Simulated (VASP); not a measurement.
# Cu (Copper): heat capacity and expansion from phonons, part 2 of 6

Wanted: volume, bulk modulus and heat capacity of Cu (Copper) against temperature. The start is a cell from a database of measured crystal structures.

VASP 6.6.1; PBEsol; plane waves and PAW (Cu).

So far. Step 3 (Second relaxation): Little changed from the start: no atom moved by 0.005 Å and no cell edge by 0.1 %.

## Step 4: Static energy at fixed volume, volume scale 1

Each volume needs its static energy, with shape and atoms relaxed at that volume.

INCAR

```
SYSTEM = Cu
PREC = Accurate
ENCUT = 400
EDIFF = 1E-08
NELM = 100
ISMEAR = 1
SIGMA = 0.15
LREAL = .FALSE.
ALGO = Normal
GGA = PS
NBANDS = 11
LASPH = .TRUE.
LORBIT = 11
LWAVE = .FALSE.
LCHARG = .FALSE.
KPAR = 12
IBRION = 2
NSW = 30
ISIF = 4
EDIFFG = -0.002
```

POSCAR

```
Cu
1.0
    0.0000000000      1.7820127324      1.7820127324
    1.7820127324      0.0000000000      1.7820127324
    1.7820127324      1.7820127324      0.0000000000
Cu
1
Direct
    0.0000000000      0.0000000000      0.0000000000
```

KPOINTS

```
Automatic mesh
0
Gamma
16 16 16
0 0 0
```

Potentials, in the order of the species: Cu (PBE family, release 64).

Run with:

```bash
> mpirun -np 12 vasp_std
```

Log:

```text
[... set-up lines as in an earlier step ...]
 entering main loop
       N       E                     dE             d eps       ncg     rms          rms(c)
DAV:   1     0.350586301410E+02    0.35059E+02   -0.46996E+03  3482   0.139E+03
DAV:   2    -0.457789661494E+01   -0.39637E+02   -0.36927E+02  3268   0.184E+02
DAV:   3    -0.539929441328E+01   -0.82140E+00   -0.81871E+00  3642   0.337E+01
DAV:   4    -0.540423006890E+01   -0.49357E-02   -0.49352E-02  3531   0.225E+00
DAV:   5    -0.540428243094E+01   -0.52362E-04   -0.52362E-04  3669   0.233E-01    0.841E+00
DAV:   6    -0.473795333521E+01    0.66633E+00   -0.17699E+01  3690   0.848E+01    0.413E+00
DAV:   7    -0.432344474404E+01    0.41451E+00   -0.26644E+00  3676   0.327E+01    0.586E-01
DAV:   8    -0.431071349326E+01    0.12731E-01   -0.55282E-03  3651   0.120E+00    0.324E-01
DAV:   9    -0.430881090122E+01    0.19026E-02   -0.10760E-02  3736   0.188E+00    0.250E-02
DAV:  10    -0.430881684446E+01   -0.59432E-05   -0.40773E-05  4564   0.111E-01    0.616E-03
DAV:  11    -0.430881776064E+01   -0.91618E-06   -0.68976E-07  3821   0.164E-02    0.321E-04
DAV:  12    -0.430881776150E+01   -0.86061E-09   -0.85205E-09  2441   0.153E-03
   1 F= -.43088178E+01 E0= -.43088314E+01  d E =-.430882E+01
 curvature:   0.00 expect dE= 0.000E+00 dE for cont linesearch  0.000E+00
 trial: gam= 0.00000 g(F)=  0.199E-62 g(S)=  0.110E-34 ort = 0.000E+00 (trialstep = 0.100E+01)
 search vector abs. value=  0.100E-09
 reached required accuracy - stopping structural energy minimisation
```

Wall time 1.6 s (12 MPI ranks of Intel Xeon 6975P-C (Granite Rapids), shared host); peak memory 1.3 GiB.

OUTCAR, selected parts (step 4):

```text
  LATTYP: Found a face centered cubic cell.
 ALAT       =     3.5640254648

The static configuration has the point symmetry O_h .

 Found    145 irreducible k-points:

   NELECT =      11.0000    total number of electrons

 E-fermi :   7.8955

 k-point     1 :       0.0000    0.0000    0.0000
  band No.  band energies     occupation
    ...
      2       4.7846      2.00000
      3       4.7846      2.00000
      4       4.7846      2.00000
      5       5.6733      2.00000
      6       5.6733      2.00000
      7      30.8619      0.00000
      8      33.8062      0.00000
      9      33.8062      0.00000
     10      33.8062      0.00000
     11      36.3254      0.00000

 k-point     2 :       0.0625    0.0000    0.0000
  band No.  band energies     occupation
    ...
      2       4.7518      2.00000
      3       4.8133      2.00000
      4       4.8133      2.00000
      5       5.6618      2.00000
      6       5.6618      2.00000
      7      30.0585      0.00000
      8      32.1975      0.00000
      9      33.3562      0.00000
     10      33.3563      0.00000
     11      36.9751      0.00000

  Total       -0.0034620     -0.0034620     -0.0034620      0.0000000     -0.0000000      0.0000000
  in kB       -0.4900916     -0.4900916     -0.4900916      0.0000000     -0.0000000      0.0000000
  external PRESSURE =      -0.4900916 kB  Pullay stress =       0.0000000 kB

  energy-cutoff  :      400.00
  volume of cell :       11.32
      direct lattice vectors                 reciprocal lattice vectors
     0.000000000  1.782012732  1.782012732    -0.280581609  0.280581609  0.280581609
     1.782012732  0.000000000  1.782012732     0.280581609 -0.280581609  0.280581609
     1.782012732  1.782012732  0.000000000     0.280581609  0.280581609 -0.280581609

 POSITION                                       TOTAL-FORCE (eV/Angst)
 -----------------------------------------------------------------------------------
      0.00000      0.00000      0.00000        -0.000000     -0.000000     -0.000000
 -----------------------------------------------------------------------------------
    total drift:                                0.000000      0.000000      0.000000

  FREE ENERGIE OF THE ION-ELECTRON SYSTEM (eV)
  ---------------------------------------------------
  free  energy   TOTEN  =        -4.3088177615 eV

  energy  without entropy=       -4.3088588162  energy(sigma->0) =       -4.30883145

[... 8 parts as in an earlier step ...]

[... 5 further parts left out ...]
```

CONTCAR:

```
Cu
   1.00000000000000
     0.0000000000000000    1.7820127323999999    1.7820127323999999
     1.7820127323999999    0.0000000000000000    1.7820127323999999
     1.7820127323999999    1.7820127323999999    0.0000000000000000
  Cu
     1
Direct
     0.0000000000000000    0.0000000000000000    0.0000000000000000
```

Little changed from the start: no atom moved by 0.005 Å and no cell edge by 0.1 %.

This step gave:

| Property | Result |
| --- | --- |
| electronic steps | 12 |
| pressure | -0.04901 GPa |

## Step 5: Force constants in the supercell, volume scale 1

System of this step: Cu (Copper). The cell holds 64 atoms: 64 Cu. Cell: a = 10.081 Å, b = 10.081 Å, c = 10.081 Å, α = 60.0°, β = 60.0°, γ = 60.0°. It derives from Cu (Copper), repeated 4×4×4.

Small displacements in a supercell give the force constants. They are interpolated to a mesh of wave vectors without the zone centre, which gives the lowest and highest frequency on that mesh and the vibrational free energy at this volume.

INCAR

```
SYSTEM = Cu
PREC = Accurate
ENCUT = 400
EDIFF = 1E-07
NELM = 100
ISMEAR = 1
SIGMA = 0.15
LREAL = Auto
ALGO = Normal
GGA = PS
LASPH = .TRUE.
LWAVE = .FALSE.
LCHARG = .FALSE.
KPAR = 12
IBRION = 6
NSW = 1
NFREE = 2
POTIM = 0.015
ISIF = 0
ADDGRID = .TRUE.
```

POSCAR

```
Cu
1.0
    0.0000000000      7.1280509296      7.1280509296
    7.1280509296      0.0000000000      7.1280509296
    7.1280509296      7.1280509296      0.0000000000
Cu
64
Direct
    0.0000000000      0.0000000000      0.0000000000
    0.0000000000      0.0000000000      0.2500000000
    0.0000000000      0.0000000000      0.5000000000
    0.0000000000      0.0000000000      0.7500000000
    0.0000000000      0.2500000000      0.0000000000
    0.0000000000      0.2500000000      0.2500000000
    0.0000000000      0.2500000000      0.5000000000
    0.0000000000      0.2500000000      0.7500000000
    0.0000000000      0.5000000000      0.0000000000
    0.0000000000      0.5000000000      0.2500000000
    0.0000000000      0.5000000000      0.5000000000
    0.0000000000      0.5000000000      0.7500000000
    0.0000000000      0.7500000000      0.0000000000
    0.0000000000      0.7500000000      0.2500000000
    0.0000000000      0.7500000000      0.5000000000
    0.0000000000      0.7500000000      0.7500000000
    0.2500000000      0.0000000000      0.0000000000
    0.2500000000      0.0000000000      0.2500000000
    0.2500000000      0.0000000000      0.5000000000
    0.2500000000      0.0000000000      0.7500000000
    0.2500000000      0.2500000000      0.0000000000
    0.2500000000      0.2500000000      0.2500000000
    0.2500000000      0.2500000000      0.5000000000
    0.2500000000      0.2500000000      0.7500000000
    0.2500000000      0.5000000000      0.0000000000
    0.2500000000      0.5000000000      0.2500000000
    0.2500000000      0.5000000000      0.5000000000
    0.2500000000      0.5000000000      0.7500000000
    0.2500000000      0.7500000000      0.0000000000
    0.2500000000      0.7500000000      0.2500000000
    0.2500000000      0.7500000000      0.5000000000
    0.2500000000      0.7500000000      0.7500000000
    0.5000000000      0.0000000000      0.0000000000
    0.5000000000      0.0000000000      0.2500000000
    0.5000000000      0.0000000000      0.5000000000
    0.5000000000      0.0000000000      0.7500000000
    0.5000000000      0.2500000000      0.0000000000
    0.5000000000      0.2500000000      0.2500000000
    0.5000000000      0.2500000000      0.5000000000
    0.5000000000      0.2500000000      0.7500000000
    0.5000000000      0.5000000000      0.0000000000
    0.5000000000      0.5000000000      0.2500000000
    0.5000000000      0.5000000000      0.5000000000
    0.5000000000      0.5000000000      0.7500000000
    0.5000000000      0.7500000000      0.0000000000
    0.5000000000      0.7500000000      0.2500000000
    0.5000000000      0.7500000000      0.5000000000
    0.5000000000      0.7500000000      0.7500000000
    0.7500000000      0.0000000000      0.0000000000
    0.7500000000      0.0000000000      0.2500000000
    0.7500000000      0.0000000000      0.5000000000
    0.7500000000      0.0000000000      0.7500000000
    0.7500000000      0.2500000000      0.0000000000
    0.7500000000      0.2500000000      0.2500000000
    0.7500000000      0.2500000000      0.5000000000
    0.7500000000      0.2500000000      0.7500000000
    0.7500000000      0.5000000000      0.0000000000
    0.7500000000      0.5000000000      0.2500000000
    0.7500000000      0.5000000000      0.5000000000
    0.7500000000      0.5000000000      0.7500000000
    0.7500000000      0.7500000000      0.0000000000
    0.7500000000      0.7500000000      0.2500000000
    0.7500000000      0.7500000000      0.5000000000
    0.7500000000      0.7500000000      0.7500000000
```

KPOINTS

```
Automatic mesh
0
Gamma
4 4 4
0 0 0
```

Run with:

```bash
> mpirun -np 12 vasp_std
```

Log:

```text
[banner, memory and clock lines left out]
running   12 mpi-ranks, on    1 nodes
 distrk:  each k-point on    1 cores,   12 groups
 distr:  one band on    1 cores,    1 groups

 POSCAR found type information on POSCAR Cu
 POSCAR found :  1 types and      64 ions
 [... a notice as in an earlier step ...]

 [... a notice as in an earlier step ...]

 LDA part: xc-table for (Slater+PW92), standard interpolation
 POSCAR, INCAR and KPOINTS ok, starting setup
 FFT: planning ... GRIDC
 FFT: planning ... GRID_SOFT
 FFT: planning ... GRID
 WAVECAR not read
 entering main loop
       N       E                     dE             d eps       ncg     rms          rms(c)
DAV:   1     0.750125307599E+04    0.75013E+04   -0.22407E+05  6752   0.250E+03
DAV:   2     0.120551649859E+04   -0.62957E+04   -0.60863E+04  6752   0.598E+02
DAV:   3    -0.208158814170E+03   -0.14137E+04   -0.13170E+04  6752   0.291E+02
DAV:   4    -0.342226004052E+03   -0.13407E+03   -0.12459E+03  7088   0.119E+02
DAV:   5    -0.345806416575E+03   -0.35804E+01   -0.35601E+01  7440   0.239E+01    0.672E+01
DAV:   6    -0.299307474999E+03    0.46499E+02   -0.70601E+02  7432   0.140E+02    0.317E+01
DAV:   7    -0.276402231070E+03    0.22905E+02   -0.12229E+02  7608   0.576E+01    0.331E+00
DAV:   8    -0.276044655873E+03    0.35758E+00   -0.37668E+00  7792   0.672E+00    0.372E+00
DAV:   9    -0.275802757933E+03    0.24190E+00   -0.68750E-01  7168   0.436E+00    0.141E-01
DAV:  10    -0.275805336694E+03   -0.25788E-02   -0.38560E-02  7744   0.545E-01    0.665E-02
DAV:  11    -0.275805391536E+03   -0.54843E-04   -0.63933E-04  9016   0.609E-02    0.272E-02
DAV:  12    -0.275805420892E+03   -0.29356E-04   -0.43087E-05  9352   0.265E-02    0.815E-03
DAV:  13    -0.275805422539E+03   -0.16472E-05   -0.39253E-06  7736   0.937E-03    0.180E-03
DAV:  14    -0.275805421804E+03    0.73473E-06   -0.17325E-07  4888   0.119E-03    0.968E-04
DAV:  15    -0.275805421485E+03    0.31984E-06   -0.52814E-08  3680   0.112E-03    0.310E-05
DAV:  16    -0.275805421442E+03    0.42302E-07   -0.15433E-08  3648   0.271E-04
   1 F= -.27580542E+03 E0= -.27580630E+03  d E =0.262826E-02
 Found     1 degrees of freedom:
 Finite differences POTIM= 0.01500 DOF=   1
 bond charge predicted
       N       E                     dE             d eps       ncg     rms          rms(c)
DAV:   1    -0.275802583927E+03    0.28376E-02   -0.12726E+00 11232   0.180E+00    0.737E-02
DAV:   2    -0.275804706811E+03   -0.21229E-02   -0.22175E-02 16568   0.510E-01    0.924E-02
DAV:   3    -0.275804673599E+03    0.33212E-04   -0.64905E-04 11720   0.228E-01    0.661E-02
DAV:   4    -0.275804632078E+03    0.41521E-04   -0.10250E-04 12848   0.831E-02    0.554E-02
DAV:   5    -0.275804566642E+03    0.65436E-04   -0.20380E-04 19592   0.112E-01    0.265E-02
DAV:   6    -0.275804557886E+03    0.87557E-05   -0.34794E-05 12104   0.112E-01    0.110E-02
DAV:   7    -0.275804556476E+03    0.14106E-05   -0.11171E-05 14056   0.274E-02    0.480E-03
DAV:   8    -0.275804556429E+03    0.46566E-07   -0.33217E-06 12192   0.141E-02    0.313E-03
DAV:   9    -0.275804556349E+03    0.80574E-07   -0.10743E-06 13624   0.826E-03    0.120E-03
DAV:  10    -0.275804556304E+03    0.44281E-07   -0.13023E-07  6420   0.439E-03
   2 F= -.27580456E+03 E0= -.27580543E+03  d E =0.262923E-02
 Finite differences progress:
  Degree of freedom:   1/  1
  Displacement:        1/  2
  Total:               1/  2
 bond charge predicted
       N       E                     dE             d eps       ncg     rms          rms(c)
DAV:   1    -0.275797349098E+03    0.72073E-02   -0.44350E+00 11214   0.331E+00    0.153E-01
DAV:   2    -0.275805159049E+03   -0.78100E-02   -0.82315E-02 16656   0.101E+00    0.199E-01
DAV:   3    -0.275804991816E+03    0.16723E-03   -0.33230E-03 11674   0.541E-01    0.130E-01
DAV:   4    -0.275804806375E+03    0.18544E-03   -0.56825E-04 12560   0.158E-01    0.102E-01
DAV:   5    -0.275804595211E+03    0.21116E-03   -0.78632E-04 19856   0.260E-01    0.527E-02
DAV:   6    -0.275804558604E+03    0.36607E-04   -0.15740E-04 12216   0.233E-01    0.150E-02
DAV:   7    -0.275804557461E+03    0.11423E-05   -0.40760E-05 13920   0.379E-02    0.972E-03
DAV:   8    -0.275804556924E+03    0.53707E-06   -0.97469E-06 11816   0.296E-02    0.629E-03
DAV:   9    -0.275804556420E+03    0.50427E-06   -0.45115E-06 18936   0.156E-02    0.222E-03
DAV:  10    -0.275804556311E+03    0.10921E-06   -0.53507E-07 11578   0.788E-03    0.130E-03
DAV:  11    -0.275804556294E+03    0.17069E-07   -0.34960E-07  9398   0.638E-03
   3 F= -.27580456E+03 E0= -.27580543E+03  d E =0.262922E-02
 Finite differences progress:
  Degree of freedom:   1/  1
  Displacement:        2/  2
  Total:               2/  2
```

The job ended after 31 min (12 MPI ranks; peak memory 38 GiB).

(Part 2 of 6 ends here.)

[Lines on the potential files, build, host, timing and source positions are cut from VASP's logs without a mark.]

[Logs are printed without paths, hosts, clocks, repeated set-up lines and the standing remarks that a program may print on its own settings, such as how far it seeks lower states.]

[Hosts, paths, dates, database ids (printed as entryN), source tags and the programs' standing remarks are cut or masked in the printed files.]

[In band tables of VASP the shares of atoms and orbitals are scaled to a sum of 1 inside the atoms' spheres.]
